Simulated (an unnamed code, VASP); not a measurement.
## AlCo: VASP beside the unnamed code

One calculation is typed for both programs; each brings its own data sets. How far apart do they land? The cell is taken from a series of runs on this material, whose earlier steps may have relaxed, scaled, displaced or heated it; both programs get it as it stands.

Program: the unnamed code. Level of theory: plane waves, with VASP 6.6.1 beside it; LDA. Results are calculated unless marked as measured.

### Step 1. The structure

It takes space group P4/mmm (No. 123, tetragonal). Conventional cell: a = 2.766 Å, b = 2.766 Å, c = 2.877 Å, α = 90.00°, β = 90.00°, γ = 90.00°. Nearest to Al lie 8 Co at 2.43 Å. Nearest to Co lie 8 Al at 2.43 Å. Farther neighbours are not listed.

Structure file:

```xyz
2
Lattice="2.7664 0.0000 0.0000 0.0000 2.7664 0.0000 0.0000 0.0000 2.8771" Properties=species:S:1:pos:R:3 pbc="T T T"
Al    0.0000    0.0000    0.0000
Co    1.3832    1.3832    1.4386
```

### Step 2. VASP: zone-centre phonons, LDA

Second derivatives magnify differences that forces hide, and they need a tight electronic threshold.

Lines of VASP's logs that name or quote its potential files are left out.

Input file INCAR:

```
SYSTEM = AlCo
PREC = Accurate
ENCUT = 600
EDIFF = 1E-08
NELM = 120
ISMEAR = 1
SIGMA = 0.2
LREAL = .FALSE.
ALGO = Normal
GGA = CA
NBANDS = 12
LASPH = .TRUE.
LORBIT = 11
LWAVE = .FALSE.
LCHARG = .FALSE.
ISIF = 2
IBRION = 8
GGA_COMPAT = .FALSE.
KPAR = 2
```

Input file POSCAR:

```
AlCo
1.0
    2.7663514205      0.0000000000      0.0000000000
    0.0000000000      2.7663514205      0.0000000000
    0.0000000000      0.0000000000      2.8771342376
Al Co
1 1
Direct
    0.0000000000      0.0000000000      0.0000000000
    0.5000000000      0.5000000000      0.5000000000
```

Input file KPOINTS:

```
Automatic mesh
0
Gamma
16 16 16
0 0 0
```

Potentials, in the order of the species: Al and Co (LDA family, release 64).

Launch:

```
$ mpirun -np 2 vasp_std
```

Numbers of over 12 decimals in the logs are rounded to 6 here.

What it wrote:

```text
[banner, memory and clock lines left out]
running    2 mpi-ranks, on    1 nodes
 distrk:  each k-point on    1 cores,    2 groups
 distr:  one band on    1 cores,    1 groups

 POSCAR found type information on POSCAR AlCo
 POSCAR found :  2 types and       2 ions
 LDA part: xc-table for (Slater(with rela. corr.)+CA(PZ))
 , standard interpolation
 POSCAR, INCAR and KPOINTS ok, starting setup
 FFT: planning ... GRIDC
 FFT: planning ... GRID_SOFT
 FFT: planning ... GRID
 WAVECAR not read
 entering main loop
       N       E                     dE             d eps       ncg     rms          rms(c)
DAV:   1     0.400525512807E+02    0.40053E+02   -0.59776E+03  9816   0.122E+03
DAV:   2    -0.135109161232E+02   -0.53563E+02   -0.49279E+02  9932   0.194E+02
DAV:   3    -0.153251498444E+02   -0.18142E+01   -0.17979E+01 11812   0.426E+01
DAV:   4    -0.153511782224E+02   -0.26028E-01   -0.26019E-01 10908   0.452E+00
DAV:   5    -0.153519619570E+02   -0.78373E-03   -0.78371E-03 11924   0.876E-01    0.127E+01
DAV:   6    -0.176544789173E+02   -0.23025E+01   -0.56448E+01 10876   0.105E+02    0.165E+01
DAV:   7    -0.137512913988E+02    0.39032E+01   -0.26533E+01 10936   0.675E+01    0.197E+00
DAV:   8    -0.137120074418E+02    0.39284E-01   -0.18833E-01 10632   0.354E+00    0.112E+00
DAV:   9    -0.136977328377E+02    0.14275E-01   -0.20652E-02 13284   0.182E+00    0.299E-01
DAV:  10    -0.136972225674E+02    0.51027E-03   -0.41070E-04 11004   0.167E-01    0.137E-01
DAV:  11    -0.136972057407E+02    0.16827E-04   -0.17195E-05 12352   0.412E-02    0.109E-02
DAV:  12    -0.136972044384E+02    0.13023E-05   -0.15525E-06 11888   0.121E-02    0.581E-03
DAV:  13    -0.136972044097E+02    0.28688E-07   -0.98148E-08 12104   0.342E-03    0.205E-03
DAV:  14    -0.136972044057E+02    0.39744E-08   -0.73940E-09  6764   0.104E-03
   1 F= -.13697204E+02 E0= -.13697006E+02  d E =-.596130E-03
 Linear response reoptimize wavefunctions to high precision
DAV:   1    -0.136972044055E+02    0.23613E-09   -0.96577E-10  7400   0.341E-04
DAV:   2    -0.136972044055E+02   -0.28876E-10   -0.17764E-10  5592   0.168E-04
 Linear response DOF=           4
 Linear response progress:
  Degree of freedom:   1/  4
       N       E                     dE             d eps       ncg     rms          rms(c)
RMM:   1    -0.580825636612E-02   -0.58083E-02    0.35022E-04 38439   0.621E-01
RMM:   2    -0.549380190815E-02    0.31445E-03   -0.82041E-05 25700   0.220E-01    0.593E-02
RMM:   3    -0.547752701880E-02    0.16275E-04   -0.10589E-04 28258   0.814E-02    0.294E-02
RMM:   4    -0.554702029317E-02   -0.69493E-04   -0.43870E-05 28276   0.492E-02    0.566E-03
RMM:   5    -0.555140630225E-02   -0.43860E-05   -0.31538E-06 29121   0.122E-02    0.219E-03
RMM:   6    -0.555234573024E-02   -0.93943E-06   -0.13172E-07 28117   0.322E-03    0.910E-04
RMM:   7    -0.555243870232E-02   -0.92972E-07   -0.20358E-08 26599   0.172E-03    0.530E-04
RMM:   8    -0.555255780223E-02   -0.11910E-06   -0.49278E-09 31217   0.527E-04    0.273E-04
RMM:   9    -0.555270072810E-02   -0.14293E-06   -0.93002E-10 31245   0.156E-04    0.109E-05
RMM:  10    -0.555268959934E-02    0.11129E-07   -0.25022E-10 31325   0.478E-05    0.169E-05
RMM:  11    -0.555269208484E-02   -0.24855E-08   -0.21731E-10 31334   0.161E-05    0.146E-06
 first order change of Fermi-energy  -0.43482E-05
 force on displaced ion       1 direction 1 :  -7.850   0.000   0.000
 Linear response progress:
  Degree of freedom:   2/  4
       N       E                     dE             d eps       ncg     rms          rms(c)
RMM:   1    -0.654095994440E-02   -0.65410E-02    0.37906E-03 21172   0.695E-01
RMM:   2    -0.621547616756E-02    0.32548E-03   -0.89776E-06 14045   0.270E-01    0.669E-02
RMM:   3    -0.619005444103E-02    0.25422E-04   -0.18285E-04 15687   0.105E-01    0.315E-02
RMM:   4    -0.626558634473E-02   -0.75532E-04   -0.55663E-05 15699   0.559E-02    0.658E-03
RMM:   5    -0.627107178842E-02   -0.54854E-05   -0.36055E-06 16021   0.138E-02    0.290E-03
RMM:   6    -0.627227304247E-02   -0.12013E-05   -0.25071E-07 14442   0.552E-03    0.179E-03
RMM:   7    -0.627248049216E-02   -0.20745E-06   -0.50105E-08 14175   0.319E-03    0.530E-04
RMM:   8    -0.627236791943E-02    0.11257E-06   -0.97238E-09 17076   0.833E-04    0.324E-04
RMM:   9    -0.627259234913E-02   -0.22443E-06   -0.80890E-10 17181   0.210E-04    0.339E-05
RMM:  10    -0.627258589192E-02    0.64572E-08   -0.20881E-10 17431   0.622E-05    0.210E-05
 first order change of Fermi-energy  -0.70398E-04
 force on displaced ion       1 direction 3 :  -0.000   0.000  -8.017
 Linear response progress:
  Degree of freedom:   3/  4
       N       E                     dE             d eps       ncg     rms          rms(c)
RMM:   1    -0.168920355963E+00   -0.16892E+00   -0.10411E-01 26077   0.262E+00
RMM:   2    -0.168787042571E+00    0.13331E-03   -0.28653E-03 26217   0.554E-01    0.163E-01
RMM:   3    -0.168708502768E+00    0.78540E-04   -0.19458E-04 27661   0.116E-01    0.974E-02
RMM:   4    -0.169039653825E+00   -0.33115E-03   -0.20345E-04 29301   0.107E-01    0.688E-03
RMM:   5    -0.169015073993E+00    0.24580E-04   -0.54020E-06 30125   0.237E-02    0.505E-03
RMM:   6    -0.169006344911E+00    0.87291E-05   -0.36858E-07 27198   0.710E-03    0.384E-03
RMM:   7    -0.168982389825E+00    0.23955E-04   -0.87894E-08 25679   0.402E-03    0.182E-04
RMM:   8    -0.168980463596E+00    0.19262E-05   -0.24350E-08 31573   0.117E-03    0.994E-05
RMM:   9    -0.168980791090E+00   -0.32749E-06   -0.51046E-09 31787   0.318E-04    0.439E-05
RMM:  10    -0.168980976291E+00   -0.18520E-06   -0.39668E-09 32063   0.117E-04    0.988E-06
RMM:  11    -0.168980933243E+00    0.43048E-07   -0.23299E-09 32068   0.504E-05    0.381E-06
RMM:  12    -0.168980923381E+00    0.98618E-08   -0.25250E-09 32794   0.319E-05    0.159E-06
 first order change of Fermi-energy   0.13335E-02
 force on displaced ion       2 direction 1 :  -7.857   0.000   0.000
 Linear response progress:
  Degree of freedom:   4/  4
       N       E                     dE             d eps       ncg     rms          rms(c)
RMM:   1    -0.170804826406E+00   -0.17080E+00   -0.10778E-01 14523   0.261E+00
RMM:   2    -0.170210902837E+00    0.59392E-03   -0.28374E-03 14510   0.564E-01    0.162E-01
RMM:   3    -0.170195449753E+00    0.15453E-04   -0.21167E-04 15266   0.117E-01    0.959E-02
RMM:   4    -0.170582063395E+00   -0.38661E-03   -0.16857E-04 16265   0.954E-02    0.859E-03
RMM:   5    -0.170566986393E+00    0.15077E-04   -0.65482E-06 16458   0.261E-02    0.676E-03
RMM:   6    -0.170560758313E+00    0.62281E-05   -0.90131E-07 14339   0.120E-02    0.344E-03
RMM:   7    -0.170540352793E+00    0.20406E-04   -0.23243E-07 16963   0.374E-03    0.508E-04
RMM:   8    -0.170537148922E+00    0.32039E-05   -0.10022E-08 16870   0.108E-03    0.139E-04
RMM:   9    -0.170536762462E+00    0.38646E-06   -0.33492E-09 17518   0.321E-04    0.349E-05
RMM:  10    -0.170536677771E+00    0.84692E-07   -0.83230E-10 17824   0.104E-04    0.155E-05
RMM:  11    -0.170536640462E+00    0.37309E-07   -0.11464E-09 16767   0.492E-05    0.137E-06
RMM:  12    -0.170536649312E+00   -0.88505E-08   -0.11383E-09 18028   0.260E-05    0.992E-07
 first order change of Fermi-energy   0.39807E-02
 force on displaced ion       2 direction 3 :   0.000   0.000  -8.031
 Linear response finished
```

From OUTCAR (step 2):

```text
ion  position               nearest neighbor table
   1  0.000  0.000  0.000-   2 2.43   2 2.43   2 2.43   2 2.43   2 2.43   2 2.43   2 2.43   2 2.43

  LATTYP: Found a simple tetragonal cell.
 ALAT       =     2.7663514205
 C/A-ratio  =     1.0400465452

 Subroutine GETGRP returns: Found 16 space group operations
 (whereof 16 operations were pure point group operations)

The static configuration has the point symmetry D_4h.

 Found    405 irreducible k-points:

   k-points           NKPTS =    405   k-points in BZ     NKDIM =    405   number of bands    NBANDS=     12

   dimension x,y,z NGX =    24 NGY =   24 NGZ =   24
   dimension x,y,z NGXF=    48 NGYF=   48 NGZF=   48

   ENCUT  =  600.0 eV  44.10 Ry    6.64 a.u.   5.53  5.53  5.75*2*pi/ulx,y,z

   NELECT =      12.0000    total number of electrons

 k-points in reciprocal lattice and weights: Automatic mesh
   0.00000000  0.00000000  0.00000000       0.000
   0.06250000  0.00000000  0.00000000       0.001
   0.12500000  0.00000000  0.00000000       0.001
   0.18750000  0.00000000  0.00000000       0.001
   0.25000000  0.00000000  0.00000000       0.001
   0.31250000  0.00000000  0.00000000       0.001
   0.37500000  0.00000000  0.00000000       0.001
   0.43750000  0.00000000  0.00000000       0.001
   0.50000000  0.00000000  0.00000000       0.000
[...]
0.50000000  0.43750000  0.50000000       0.001
   0.50000000  0.50000000  0.50000000       0.000

 average (electrostatic) potential at core
       1 -66.7886       2 -77.0768

  Total        0.0454394      0.0454394     -0.6995026      0.0000000     -0.0000000      0.0000000
  in kB        3.3064964      3.3064964    -50.9008602      0.0000000     -0.0000000      0.0000000
  external PRESSURE =     -14.7626225 kB  Pullay stress =       0.0000000 kB

  energy-cutoff  :      600.00
  volume of cell :       22.02
      direct lattice vectors                 reciprocal lattice vectors
     2.766351420  0.000000000  0.000000000     0.361486973  0.000000000  0.000000000
     0.000000000  2.766351420  0.000000000     0.000000000  0.361486973  0.000000000
     0.000000000  0.000000000  2.877134238     0.000000000  0.000000000  0.347568072

 POSITION                                       TOTAL-FORCE (eV/Angst)
 -----------------------------------------------------------------------------------
      0.00000      0.00000      0.00000         0.000000      0.000000      0.000000
      1.38318      1.38318      1.43857         0.000000      0.000000      0.000000
 -----------------------------------------------------------------------------------
    total drift:                                0.000000      0.000000     -0.000000

 Eigenvectors and eigenvalues of the dynamical matrix
 ----------------------------------------------------

   1 f  =   10.291982 THz    64.666433 2PiTHz  343.303580 cm-1    42.564200 meV
             X         Y         Z           dx          dy          dz
      0.000000  0.000000  0.000000     0.000000   -0.000000    0.828003
      1.383176  1.383176  1.438567     0.000000    0.000000   -0.560723

   2 f  =   10.182966 THz    63.981465 2PiTHz  339.667200 cm-1    42.113347 meV
             X         Y         Z           dx          dy          dz
      0.000000  0.000000  0.000000    -0.000006    0.828121    0.000000
      1.383176  1.383176  1.438567     0.000004   -0.560549    0.000000

   3 f  =   10.182966 THz    63.981465 2PiTHz  339.667200 cm-1    42.113347 meV
             X         Y         Z           dx          dy          dz
      0.000000  0.000000  0.000000    -0.828121   -0.000006   -0.000000
      1.383176  1.383176  1.438567     0.560549    0.000004    0.000000

   4 f/i=    0.001851 THz     0.011631 2PiTHz    0.061747 cm-1     0.007656 meV
             X         Y         Z           dx          dy          dz
      0.000000  0.000000  0.000000     0.040391   -0.559092   -0.000000
      1.383176  1.383176  1.438567     0.059671   -0.825969    0.000000

   5 f/i=    0.001851 THz     0.011631 2PiTHz    0.061747 cm-1     0.007656 meV
             X         Y         Z           dx          dy          dz
      0.000000  0.000000  0.000000     0.559092    0.040391    0.000000
      1.383176  1.383176  1.438567     0.825969    0.059671    0.000000

   6 f/i=    0.004031 THz     0.025328 2PiTHz    0.134464 cm-1     0.016671 meV
             X         Y         Z           dx          dy          dz
      0.000000  0.000000  0.000000     0.000000    0.000000   -0.560723
      1.383176  1.383176  1.438567     0.000000    0.000000   -0.828003

 ELASTIC MODULI CONTR FROM IONIC RELAXATION (kBar)
 Direction    XX          YY          ZZ          XY          YZ          ZX
 --------------------------------------------------------------------------------
 XX           0.0000      0.0000      0.0000      0.0000      0.0000      0.0000
 YY           0.0000      0.0000      0.0000      0.0000      0.0000      0.0000
 ZZ           0.0000      0.0000      0.0000      0.0000      0.0000      0.0000
 XY           0.0000      0.0000      0.0000      0.0000      0.0000      0.0000
 YZ           0.0000      0.0000      0.0000      0.0000      0.0000      0.0000
 ZX           0.0000      0.0000      0.0000      0.0000      0.0000      0.0000
 --------------------------------------------------------------------------------
```

This run has no spin polarisation, so a moment on Co, if there is one, isn't seen.

(Part 1 of 2 ends here.)

[Lines on the potential files, build, host, timing and source positions are cut from VASP's logs without a mark.]

[Logs are printed without paths, hosts, clocks, repeated set-up lines and the standing remarks that a program may print on its own settings, such as how far it seeks lower states.]

[Hosts, paths, dates, database ids (printed as entryN), source tags and the programs' standing remarks are cut or masked in the printed files.]

[VASP runs that did not converge can be left out without a line of their own.]
